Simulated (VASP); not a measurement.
# Si (Fddd) in VASP: notebook, part 2 of 2

VASP 6.6.1. Earlier steps stand in the parts before.

## Step 3: Single point, PBE

INCAR

```
  PREC = Accurate
  ENCUT = 520
  EDIFF = 1E-7
  ISMEAR = 0
  SIGMA = 0.05
  LREAL = F
  LASPH = T
  NELM = 60
  ALGO = Normal
  ISIF = 2
  LWAVE = F
  LCHARG = T
  GGA = PE
  LELF = T
  LVHAR = T
  NBANDS = 11
```

KPOINTS

```
regular mesh
0
Gamma
  8 8 8
```

POSCAR

```
Si
1.0
    0.0000000000      3.0835785719      2.6391603742
    2.4819047042      0.0000000000      2.6391603742
    2.4819047042      3.0835785719      0.0000000000
Si
2
Direct
    0.5000000000      0.5000000000      0.5000000000
    0.7500000000      0.7500000000      0.7500000000
```

Potentials or basis: VASP PAW PBE potentials, release 64 (Si).

The run is started by

```sh
$ cat potpaw_PBE.64/Si/POTCAR > POTCAR
$ mpirun -np 1 vasp_std > vasp.out
```

OUTCAR:

```text
PREC = Accurate
   ENCUT = 520
   EDIFF = 1E-7
   ISMEAR = 0
   LREAL = F
   LASPH = T
   NELM = 60
   ISIF = 2
   GGA = PE

 ion  position               nearest neighbor table
   1  0.500  0.500  0.500-   2 2.38   2 2.38   2 2.38   2 2.38
   2  0.750  0.750  0.750-   1 2.38   1 2.38   1 2.38   1 2.38

  LATTYP: Found a face centered orthorhombic cell.
 ALAT       =     4.9638094084
 B/A-ratio  =     1.0633608816
 C/A-ratio  =     1.2424242424

  Lattice vectors:

 A1 = (   0.0000000000,   3.0835785719,  -2.6391603742)
 A2 = (   2.4819047042,   3.0835785719,   0.0000000000)
 A3 = (   2.4819047042,   0.0000000000,  -2.6391603742)

Analysis of symmetry for initial positions (statically):
=====================================================================
 Subroutine PRICEL returns:
 Original cell was already a primitive cell.

 Routine SETGRP: Setting up the symmetry group for a
 face centered orthorhombic supercell.

 Subroutine GETGRP returns: Found  8 space group operations
 (whereof  4 operations were pure point group operations)
 out of a pool of  8 trial point group operations.

The static configuration has the point symmetry D_2 .
 The point group associated with its full space group is D_2h.

Analysis of symmetry for dynamics (positions and initial velocities):
=====================================================================
 Subroutine PRICEL returns:
 Original cell was already a primitive cell.

 Routine SETGRP: Setting up the symmetry group for a
 face centered orthorhombic supercell.

 Subroutine GETGRP returns: Found  8 space group operations
 (whereof  4 operations were pure point group operations)
 out of a pool of  8 trial point group operations.

The dynamic configuration has the point symmetry D_2 .
 The point group associated with its full space group is D_2h.

 Subroutine INISYM returns: Found  8 space group operations
 (whereof  4 operations are pure point group operations),
 and found     1 'primitive' translations

----------------------------------------------------------------------------------------

                                     Primitive cell

  volume of cell :      40.3958

  direct lattice vectors                    reciprocal lattice vectors
     0.000000000  3.083578572  2.639160374    -0.201458178  0.162149265  0.189454193
     2.481904704  0.000000000  2.639160374     0.201458178 -0.162149265  0.189454193
     2.481904704  3.083578572  0.000000000     0.201458178  0.162149265 -0.189454193

  length of vectors
     4.058771278  3.622846732  3.958321332     0.320578654  0.320578654  0.320578654

  position of ions in fractional coordinates (direct lattice)
     0.500000000  0.500000000  0.500000000
     0.750000000  0.750000000  0.750000000

  ion indices of the primitive-cell ions
   primitive index   ion index
                 1           1
                 2           2

----------------------------------------------------------------------------------------

 KPOINTS: regular mesh

Automatic generation of k-mesh.
 Grid dimensions read from file:
[... 26 lines left out ...]
  0.500000 -0.000000  0.000000      4.000000
  0.125000  0.125000  0.000000      2.000000
[... 16 lines left out ...]
  0.250000 -0.000000  0.125000      8.000000
  0.375000 -0.000000  0.125000      8.000000
 [... further k-points ...]
   k-points           NKPTS =     95   k-points in BZ     NKDIM =     95   number of bands    NBANDS=     11
   number of dos      NEDOS =    301   number of ions     NIONS =      2
   total plane-waves  NPLWV =  25200
   dimension x,y,z NGX =    30 NGY =   28 NGZ =   30
   dimension x,y,z NGXF=    60 NGYF=   56 NGZF=   60
   ions per type =               2
   NGX,Y,Z   is equivalent  to a cutoff of  12.29, 12.85, 12.60 a.u.
   NGXF,Y,Z  is equivalent  to a cutoff of  24.58, 25.70, 25.20 a.u.
 SYSTEM =  unknown system
   PREC   = accura    normal or accurate (medium, high low for compatibility)
   ISTART =      0    job   : 0-new  1-cont  2-samecut
   ICHARG =      2    charge: 1-file 2-atom 10-const
   ISPIN  =      1    spin polarized calculation?
   LNONCOLLINEAR =      F non collinear calculations
   LSORBIT =      F    spin-orbit coupling
   LASPH  =      T    aspherical Exc in radial PAW
   ENCUT  =  520.0 eV  38.22 Ry    6.18 a.u.   7.55  6.74  7.36*2*pi/ulx,y,z
   NELM   =     60;   NELMIN=  2; NELMDL= -5     # of ELM steps
   EDIFF  = 0.1E-06   stopping-criterion for ELM
   LREAL  =      F    real-space projection
   EDIFFG = 0.1E-05   stopping-criterion for IOM
   NSW    =      0    number of steps for IOM
   IBRION =     -1    ionic relax: 0-MD 1-quasi-New 2-CG
   NFREE  =      0    steps in history (QN), initial steepest desc. (CG)
   ISIF   =      2    stress and relaxation
   ISYM   =      2    0-nonsym 1-usesym 2-fastsym
   POTIM  = 0.5000    time-step for ionic-motion
   TEBEG  =    0.0;   TEEND  =   0.0 temperature during run
   PSTRESS=    0.0 pullay stress
   NELECT =       8.0000    total number of electrons
   NUPDOWN=      -1.0000    fix difference up-down
   EMIN   =  10.00;   EMAX   =-10.00  energy-range for DOS
   EFERMI =   0.00;   METHOD = LEGACY
   ISMEAR =     0;   SIGMA  =   0.05  broadening in eV -4-tet -1-fermi 0-gaus
   EFERMI_NEDOS =   21; number of points for ismear=-14 and -15
   IALGO  =     38    algorithm
   IMIX   =      4    mixing-type and parameters
     AMIX     =   0.40;   BMIX     =  1.00
     AMIX_MAG =   1.60;   BMIX_MAG =  1.00
  volume/ion in A,a.u.               =      20.20       136.30
  Fermi-wavevector in a.u.,A,eV,Ry     =   0.954244  1.803260 12.389220  0.910582
  Thomas-Fermi vector in A             =   2.082973
   LORBIT       =      0    0 simple, 1 ext, 2 COOP (PROOUT), +10 PAW based schemes
   GGA     = PE    functional components
   LHFCALC =     F    Hartree Fock is set to
   AEXX    =    0.0000 exact exchange contribution
   IVDW    =     0    specifies the selected vdW correction
   LEPSILON=     F    determine dielectric tensor
   LRPA    =     F    only Hartree local field effects (RPA)
 non-spin polarized calculation
 Gauss-broadening in eV      SIGMA  =   0.05
  energy-cutoff  :      520.00
  volume of cell :       40.40
 maximum number of plane-waves:      1105
   NGX = 15   NGY = 13   NGZ = 15

 number of electron       8.0000000 magnetization

 Free energy of the ion-electron system (eV)
  ---------------------------------------------------
  ext. energy  EPLUGINS =         0.00000000
  ---------------------------------------------------
  free energy    TOTEN  =       -10.51032738 eV

  energy without entropy =      -10.50997009  energy(sigma->0) =      -10.51014874

 E-fermi :   6.1185     XC(G=0):  -9.4281

 val. band max:        6.0079843182   @ k =  -0.1250   0.3750   0.3750
 cond. band min:       6.1423379498   @ k =   0.1250  -0.0000   0.0000
 fundamental gap:      0.1343536316
 Fermi energy:         6.1184971024

 k-point     1 :       0.0000    0.0000    0.0000
  band No.  band energies     occupation
      1      -6.1240      2.00000
      2       4.7256      2.00000
      3       6.2088      0.01067
      4       6.4656      0.00000
      5       8.1734      0.00000
      6       8.2929      0.00000
      7       8.4244      0.00000
      8       8.9233      0.00000
      9      12.0263      0.00000
     10      13.7230      0.00000
     11      14.2513      0.00000
[... 309 lines left out ...]
 k-point    24 :       0.3750   -0.0000    0.1250
  band No.  band energies     occupation
      1      -4.6990      2.00000
      2       0.5069      2.00000
      3       3.2224      2.00000
      4       5.1262      2.00000
      5       8.2425      0.00000
      6       8.9156      0.00000
      7      10.7594      0.00000
      8      12.3890      0.00000
      9      14.1323      0.00000
     10      14.8611      0.00000
     11      15.8994      0.00000

 [... further k-points ...]

------------------------ aborting loop because EDIFF is reached ----------------------------------------

  FORCE on cell =-STRESS in cart. coord.  units (eV):
  Direction    XX          YY          ZZ          XY          YZ          ZX
  --------------------------------------------------------------------------------------
  -------------------------------------------------------------------------------------
  Total        1.8216826     -3.6271332      1.6148117      0.0000000      0.0000000      0.0000000
  in kB       72.2515874   -143.8593794     64.0466739      0.0000000      0.0000000      0.0000000
  external PRESSURE =      -2.5203727 kB  Pullay stress =       0.0000000 kB

 VOLUME and BASIS-vectors are now :
 -----------------------------------------------------------------------------
  energy-cutoff  :      520.00
  volume of cell :       40.40
      direct lattice vectors                 reciprocal lattice vectors
     0.000000000  3.083578572  2.639160374    -0.201458178  0.162149265  0.189454193
     2.481904704  0.000000000  2.639160374     0.201458178 -0.162149265  0.189454193
     2.481904704  3.083578572  0.000000000     0.201458178  0.162149265 -0.189454193

 POSITION                                       TOTAL-FORCE (eV/Angst)
 -----------------------------------------------------------------------------------
      2.48190      3.08358      2.63916        -0.000000      0.000000      0.000000
      3.72286      4.62537      3.95874         0.000000     -0.000000      0.000000
 -----------------------------------------------------------------------------------
    total drift:                                0.000000     -0.000000     -0.000000

  FREE ENERGIE OF THE ION-ELECTRON SYSTEM (eV)
  ---------------------------------------------------
  free  energy   TOTEN  =       -10.5103273847 eV

  energy  without entropy=      -10.5099700918  energy(sigma->0) =      -10.51014874
```

stdout:

```text
POSCAR found type information on POSCAR Si
 POSCAR found :  1 types and       2 ions
 scaLAPACK will be used
 LDA part: xc-table for (Slater+PW92), standard interpolation
 POSCAR, INCAR and KPOINTS ok, starting setup
 FFT: planning ... GRIDC
 FFT: planning ... GRID_SOFT
 FFT: planning ... GRID
 WAVECAR not read
 entering main loop
```

Wall time 40 s (1 thread of Intel Xeon Platinum 8259CL at 2.50GHz (Skylake/Cascade Lake), shared host); peak memory 0.17 GiB.

What came out:

* Free energy: -10.5103 eV
* Pressure: -0.3 GPa
* Band gap on the k mesh: zero (band 4 reaches 6.47 eV, above the bottom of band 5 at 5.63 eV)

Stress tensor (GPa, compression positive):
```
  7.23   0.00   0.00
  0.00 -14.39   0.00
  0.00   0.00   6.40
```

Levels at points of the mesh, in eV from the Fermi level:
```tsv
k point	band 2	band 3	band 4	band 5	band 6	band 7
(0.00, 0.00, 0.00)	-1.39	0.09	0.35	2.05	2.17	2.31
(0.50, 0.00, 0.00)	-7.26	-2.47	-0.51	0.14	3.17	4.09
(0.50, 0.50, 0.00)	-7.89	-3.28	-3.28	0.21	0.21	7.35
(0.50, 0.00, 0.50)	-8.83	-2.12	-2.12	1.44	1.44	9.18
(0.00, 0.50, 0.50)	-7.56	-3.75	-3.75	-0.27	-0.27	7.99
```

Caveat: the cell differs from its parent crystal (strain +e along x and -e along y -0.1100, strain +e along z and -e/2 along x and y -0.0350).

## Step 4: Single point, PBE

INCAR

```
ALGO = Normal ; EDIFF = 1E-7
ENCUT = 520 ; GGA = PE
ISIF = 2 ; ISMEAR = 0
LASPH = True ; LCHARG = False
LREAL = False ; LWAVE = False
NBANDS = 11 ; NELM = 80
PREC = Accurate ; SIGMA = 0.05
```

KPOINTS

```
k-points
0
Gamma
  8 8 8
```

POSCAR

```
Si
1.0
    0.0000000000      2.9605089172      2.7348812168
    2.5092535164      0.0000000000      2.7348812168
    2.5092535164      2.9605089172      0.0000000000
Si
2
Direct
    0.5000000000      0.5000000000      0.5000000000
    0.7500000000      0.7500000000      0.7500000000
```

The run is started by

```sh
$ cat potpaw_PBE.64/Si/POTCAR > POTCAR
$ mpirun -np 1 vasp_std > vasp.out
```

Wall time 40 s (1 thread of Intel Xeon Platinum 8259CL at 2.50GHz (Skylake/Cascade Lake), shared host); peak memory 0.17 GiB.

Results (log left out):

| Quantity | Value |
| --- | --- |
| Free energy | -10.6840 eV |
| Pressure | -0.2 GPa |
| Band gap on the k mesh | zero (band 4 reaches 6.25 eV, above the bottom of band 5 at 5.61 eV) |

Stress tensor (GPa, compression positive):
```
 6.33  0.00  0.00
 0.00 -8.67  0.00
 0.00  0.00  1.87
```

Levels at points of the mesh, in eV from the Fermi level:
| k point | band 2 | band 3 | band 4 | band 5 | band 6 | band 7 |
| --- | --- | --- | --- | --- | --- | --- |
| (0.00, 0.00, 0.00) | -0.81 | -0.07 | 0.37 | 2.16 | 2.50 | 2.72 |
| (0.50, 0.00, 0.00) | -7.07 | -2.01 | -0.70 | 0.73 | 2.92 | 4.09 |
| (0.50, 0.50, 0.00) | -7.94 | -2.91 | -2.91 | 0.62 | 0.62 | 8.16 |
| (0.50, 0.00, 0.50) | -8.41 | -2.32 | -2.32 | 1.24 | 1.24 | 9.13 |
| (0.00, 0.50, 0.50) | -7.46 | -3.56 | -3.56 | -0.05 | -0.05 | 9.04 |

Caveat: the cell differs from its parent crystal (strain +e along x and -e along y -0.0825, strain +e along z and -e/2 along x and y +0.0000).

## Step 5: Single point, PBE

INCAR

```
SYSTEM = Si
PREC     = Accurate       ! precision mode
ENCUT    = 520            ! plane-wave cutoff, eV
EDIFF    = 1E-6           ! SCF threshold, eV
ISMEAR   = 0              ! smearing method
SIGMA    = 0.05           ! smearing width, eV
LREAL    = .False.        ! projectors in reciprocal space
LASPH    = .True.         ! aspherical terms in the spheres
NELM     = 80             ! most SCF steps
ALGO     = Normal         ! electronic algorithm
ISIF     = 2              ! what is computed and relaxed
LWAVE    = .False.        ! write WAVECAR
LCHARG   = .True.         ! write CHGCAR
GGA      = PE             ! functional
LELF     = .True.         ! ELF
LVHAR    = .True.       
NBANDS   = 11             ! bands
```

KPOINTS

```
Automatic mesh
0
Gamma
  8 8 8
  0 0 0
```

POSCAR

```
Si
1.0
    0.0000000000      3.0117879400      2.7827416381
    2.4101140723      0.0000000000      2.7827416381
    2.4101140723      3.0117879400      0.0000000000
Si
2
Direct
    0.5000000000      0.5000000000      0.5000000000
    0.7500000000      0.7500000000      0.7500000000
```

The run is started by

```sh
$ cat potpaw_PBE.64/Si/POTCAR > POTCAR
$ mpirun -np 1 vasp_std > vasp.out
```

Wall time 43 s (1 thread of Intel Xeon Platinum 8259CL at 2.50GHz (Skylake/Cascade Lake), shared host); peak memory 0.17 GiB.

The run converged. Its results:

* Free energy: -10.5842 eV
* Pressure: -0.5 GPa
* Band gap on the k mesh: zero (band 4 reaches 6.53 eV, above the bottom of band 5 at 5.33 eV)

Stress tensor (GPa, compression positive):
```
 6.97  0.00  0.00
 0.00 -9.95  0.00
 0.00  0.00  1.39
```

Levels at points of the mesh, in eV from the Fermi level:
```
           k point  band 1  band 2  band 3  band 4  band 5  band 6  band 7  band 8
(0.00, 0.00, 0.00)  -12.08   -0.94   -0.12    0.57    2.10    2.58    2.67    2.92
(0.50, 0.00, 0.00)   -9.72   -7.09   -2.20   -0.56    0.46    2.71    4.64    7.97
(0.50, 0.50, 0.00)   -8.05   -8.05   -2.71   -2.71    0.81    0.81    7.54    7.54
(0.50, 0.00, 0.50)   -8.53   -8.53   -2.13   -2.13    1.43    1.43    8.54    8.54
(0.00, 0.50, 0.50)   -7.26   -7.26   -3.82   -3.82   -0.31   -0.31    9.00    9.00
```

Caveat: the cell differs from its parent crystal (strain +e along x and -e along y -0.1100, strain +e along z and -e/2 along x and y +0.0175).

## Step 6: Single point, PBE

INCAR

```
SYSTEM = Si
  ALGO = Normal
  EDIFF = 1E-6
  ENCUT = 520
  GGA = PE
  ISIF = 2
  ISMEAR = 0
  LASPH = .TRUE.
  LCHARG = .TRUE.
  LELF = .TRUE.
  LREAL = .FALSE.
  LVHAR = .TRUE.
  LWAVE = .FALSE.
  NBANDS = 11
  NELM = 100
  PREC = Accurate
  SIGMA = 0.05
```

KPOINTS

```
k-points
0
G
  8 8 8
  0 0 0
```

POSCAR

```
Si
1.0
    0.0000000000      2.9844391278      2.6870207955
    2.5331837271      0.0000000000      2.6870207955
    2.5331837271      2.9844391278      0.0000000000
Si
2
Direct
    0.5000000000      0.5000000000      0.5000000000
    0.7500000000      0.7500000000      0.7500000000
```

Potentials or basis: VASP PAW PBE potentials, release 64 (Si).

The run is started by

```sh
$ cat potpaw_PBE.64/Si/POTCAR > POTCAR
$ mpirun -np 1 vasp_std > vasp.out
```

It took 75 s on 1 thread of AMD EPYC 7R43 (Zen 3), shared host; peak memory 0.14 GiB.

The run converged. Its results:

- Free energy: -10.6679 eV
- Pressure: -0.1 GPa
- Band gap on the k mesh: zero (band 4 reaches 6.23 eV, above the bottom of band 5 at 5.71 eV)

Stress tensor (GPa, compression positive):
```
  6.21   0.00   0.00
  0.00 -10.02   0.00
  0.00   0.00   3.50
```

Levels at points of the mesh, in eV from the Fermi level:
```csv
k point,band 1,band 2,band 3,band 4,band 5,band 6,band 7,band 8
"(0.00, 0.00, 0.00)",-12.10,-0.95,-0.01,0.28,2.14,2.37,2.61,2.72
"(0.50, 0.00, 0.00)",-9.77,-7.13,-2.10,-0.71,0.63,3.05,3.91,7.66
"(0.50, 0.50, 0.00)",-7.89,-7.89,-3.10,-3.10,0.42,0.42,8.10,8.10
"(0.50, 0.00, 0.50)",-8.51,-8.51,-2.32,-2.32,1.25,1.25,9.34,9.34
"(0.00, 0.50, 0.50)",-7.56,-7.56,-3.54,-3.54,-0.04,-0.04,8.70,8.70
```

Caveat: the cell differs from its parent crystal (strain +e along x and -e along y -0.0825, strain +e along z and -e/2 along x and y -0.0175).

## Step 7: Single point, PBE

INCAR

```
SYSTEM = Si
ALGO     = Normal         ! electronic algorithm
EDIFF    = 1E-7           ! SCF threshold, eV
ENCUT    = 520            ! plane-wave cutoff, eV
GGA      = PE             ! functional
ISIF     = 2              ! what is computed and relaxed
ISMEAR   = 0              ! smearing method
LASPH    = .True.         ! aspherical terms in the spheres
LCHARG   = .True.         ! write CHGCAR
LELF     = .True.         ! ELF
LREAL    = .False.        ! projectors in reciprocal space
LVHAR    = .True.       
LWAVE    = .False.        ! write WAVECAR
NBANDS   = 11             ! bands
NELM     = 80             ! most SCF steps
PREC     = Accurate       ! precision mode
SIGMA    = 0.05           ! smearing width, eV
```

KPOINTS

```
k-points
0
Gamma
  8 8 8
  0 0 0
```

POSCAR

```
Si
1.0
    0.0000000000      2.8818810822      2.5912999529
    2.7314626153      0.0000000000      2.5912999529
    2.7314626153      2.8818810822      0.0000000000
Si
2
Direct
    0.5000000000      0.5000000000      0.5000000000
    0.7500000000      0.7500000000      0.7500000000
```

The run is started by

```sh
$ cat potpaw_PBE.64/Si/POTCAR > POTCAR
$ mpirun -np 1 vasp_std > vasp.out
```

Wall time 62 s (1 thread of AMD EPYC 7R43 (Zen 3), shared host); peak memory 0.14 GiB.

The run converged. Its results:

- Free energy: -10.7772 eV
- Pressure: -0.1 GPa
- Band gap on the k mesh: zero (band 4 reaches 6.01 eV, above the bottom of band 5 at 5.83 eV)

Stress tensor (GPa, compression positive):
```
 0.92  0.00  0.00
 0.00 -5.59  0.00
 0.00  0.00  4.46
```

Levels at points of the mesh, in eV from the Fermi level:
| k point | band 1 | band 2 | band 3 | band 4 | band 5 | band 6 | band 7 | band 8 |
| --- | --- | --- | --- | --- | --- | --- | --- | --- |
| (0.00, 0.00, 0.00) | -12.01 | -0.57 | -0.13 | 0.18 | 2.22 | 2.42 | 2.61 | 2.86 |
| (0.50, 0.00, 0.00) | -9.71 | -7.06 | -1.78 | -0.93 | 1.02 | 2.97 | 3.68 | 7.61 |
| (0.50, 0.50, 0.00) | -7.63 | -7.63 | -3.35 | -3.35 | 0.17 | 0.17 | 9.35 | 9.35 |
| (0.50, 0.00, 0.50) | -8.23 | -8.23 | -2.56 | -2.56 | 1.00 | 1.00 | 9.46 | 9.46 |
| (0.00, 0.50, 0.50) | -7.92 | -7.92 | -2.95 | -2.95 | 0.58 | 0.58 | 8.84 | 8.84 |

Caveat: the cell differs from its parent crystal (strain +e along x and -e along y -0.0275, strain +e along z and -e/2 along x and y -0.0525).

## Step 8: Overview

```tsv
cell	gap on the mesh (eV)	pressure (GPa)
a = 4.086, b = 3.661, c = 3.891 Å, angles 65.4, 54.6, 60.0°, 2 atoms	none	-0.4
a = 4.059, b = 3.623, c = 3.958 Å, angles 64.6, 53.7, 61.7°, 2 atoms	none	-0.3
a = 4.030, b = 3.712, c = 3.881 Å, angles 64.1, 55.9, 60.0°, 2 atoms	none	-0.2
a = 4.101, b = 3.681, c = 3.857 Å, angles 65.9, 55.0, 59.1°, 2 atoms	none	-0.5
a = 4.016, b = 3.693, c = 3.915 Å, angles 63.6, 55.5, 60.9°, 2 atoms	none	-0.1
a = 3.876, b = 3.765, c = 3.971 Å, angles 60.1, 57.3, 62.6°, 2 atoms	none	-0.1
```

Alike in all rows: task single point; level PBE; potentials or basis VASP PAW PBE potentials, release 64 (Si); no spin polarisation; k mesh 8 × 8 × 8; cutoff (eV) 520; smearing gaussian 0.05 eV.

Absolute energies hang on the potentials; compare differences alone.
